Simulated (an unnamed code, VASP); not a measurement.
# One calculation of BaCuSO, two programs

INCAR

```
ALGO = Normal ; EDIFF = 1E-7
ENCUT = 520 ; GGA = PE
ISIF = 2 ; ISMEAR = -1
LASPH = True ; LCHARG = True
LELF = True ; LREAL = False
LVHAR = True ; LWAVE = False
NBANDS = 43 ; NELM = 100
PREC = Accurate ; SIGMA = 0.05
```

Contents of KPOINTS:

```
k-points
0
Gamma
  7 7 5
```

The input POSCAR:

```
BaCuSO
1.0
    1.9866810000     -6.3595160000      0.0000000000
    1.9866810000      6.3595160000      0.0000000000
    0.0000000000      0.0000000000      6.1436350000
Ba Cu S O
2 2 2 2
Direct
    0.1036940000      0.8963060000      0.2500000000
    0.8963060000      0.1036940000      0.7500000000
    0.6029950000      0.3970050000      0.7500000000
    0.3970050000      0.6029950000      0.2500000000
    0.1837020000      0.8162980000      0.7500000000
    0.8162980000      0.1837020000      0.2500000000
    0.5000000000      0.5000000000      0.0000000000
    0.5000000000      0.5000000000      0.5000000000
```

File input.yaml:

```yaml
crystal:
  lattice:
    - [1.986681, -6.359516, 0.0]
    - [1.986681, 6.359516, 0.0]
    - [0.0, 0.0, 6.143635]
  atoms:
    - { symbol: Ba, position: [0.103694, 0.896306, 0.25] }
    - { symbol: Ba, position: [0.896306, 0.103694, 0.75] }
    - { symbol: Cu, position: [0.602995, 0.397005, 0.75] }
    - { symbol: Cu, position: [0.397005, 0.602995, 0.25] }
    - { symbol: S, position: [0.183702, 0.816298, 0.75] }
    - { symbol: S, position: [0.816298, 0.183702, 0.25] }
    - { symbol: O, position: [0.5, 0.5, 0.0] }
    - { symbol: O, position: [0.5, 0.5, 0.5] }
hamiltonian:
  xc: pbe
  pseudopotentials: { kind: paw }
kpoints:
  mp_grid: { grid: [7, 7, 5] }
scf:
  occupations: { method: fermi_dirac, width: 0.05 }
output:
  forces: true
  stress: true
  eigenvalues: true
```

The cell comes from a database or a generator and needn't be the stable form of this composition.

Alike in both runs: task single point; functional PBE; k mesh 7 × 7 × 5; occupations fermi-dirac, width 0.05 eV; no spin polarisation.

```csv
,VASP,unnamed code
version,VASP 6.6.1,unnamed code
potentials or method,"VASP PAW PBE potentials, release 64 (Ba_sv, Cu, S, O)",unnamed-code PAW
plane-wave cutoff (eV),520,420
valence electrons in the cell,66,82
```

|  | VASP | unnamed code | unnamed code less VASP |
| --- | --- | --- | --- |
| gap on the k mesh at the Fermi level (eV) | none | none | - |
| pressure (GPa) | 0.5 | -0.4 | -0.93 |
| largest component of the traceless stress (GPa) | 0.03 | 0.10 | +0.076 |
| rms of the force components (eV/Å) | 0.036 | 0.032 | -0.0036 |

Atom by atom the forces differ by 0.026 eV/Å (rms over components). A gap of «none» marks a metal or a gap that the smearing closes. With one functional, cell and mesh, what is left measures potentials, basis and numerics. The two sets of potentials don't hold the same shells in valence.

Caveats: the run has no spin polarisation; semilocal functionals often make such compounds metallic where correlation or magnetic order opens a gap, which also shifts bond lengths. With open d or f shells a metallic result of PBE can be an artefact of self-interaction; +U or a hybrid may open a gap. The runs have no spin-orbit coupling, so splittings on Ba are missing.

How long it took:

|  | VASP | unnamed code |
| --- | --- | --- |
| wall time | not given | 7.9 s |
| run on | 1 core | 4 threads |
| processor | Intel Xeon Platinum 8259CL (Skylake/Cascade Lake) | Arm Neoverse V1 |
| launch command | `mpirun -np 1 vasp_std > vasp.out` | `dft run input.yaml --threads 4 --pin off --max-ram 10240MiB --backend cpu --events-out ev --progress --plain --runs-dir out` |

Each run was timed once on a shared host, so it is rough. A time includes anything else that the run computed. The unnamed code was a development build. These times show the scale of the cost.
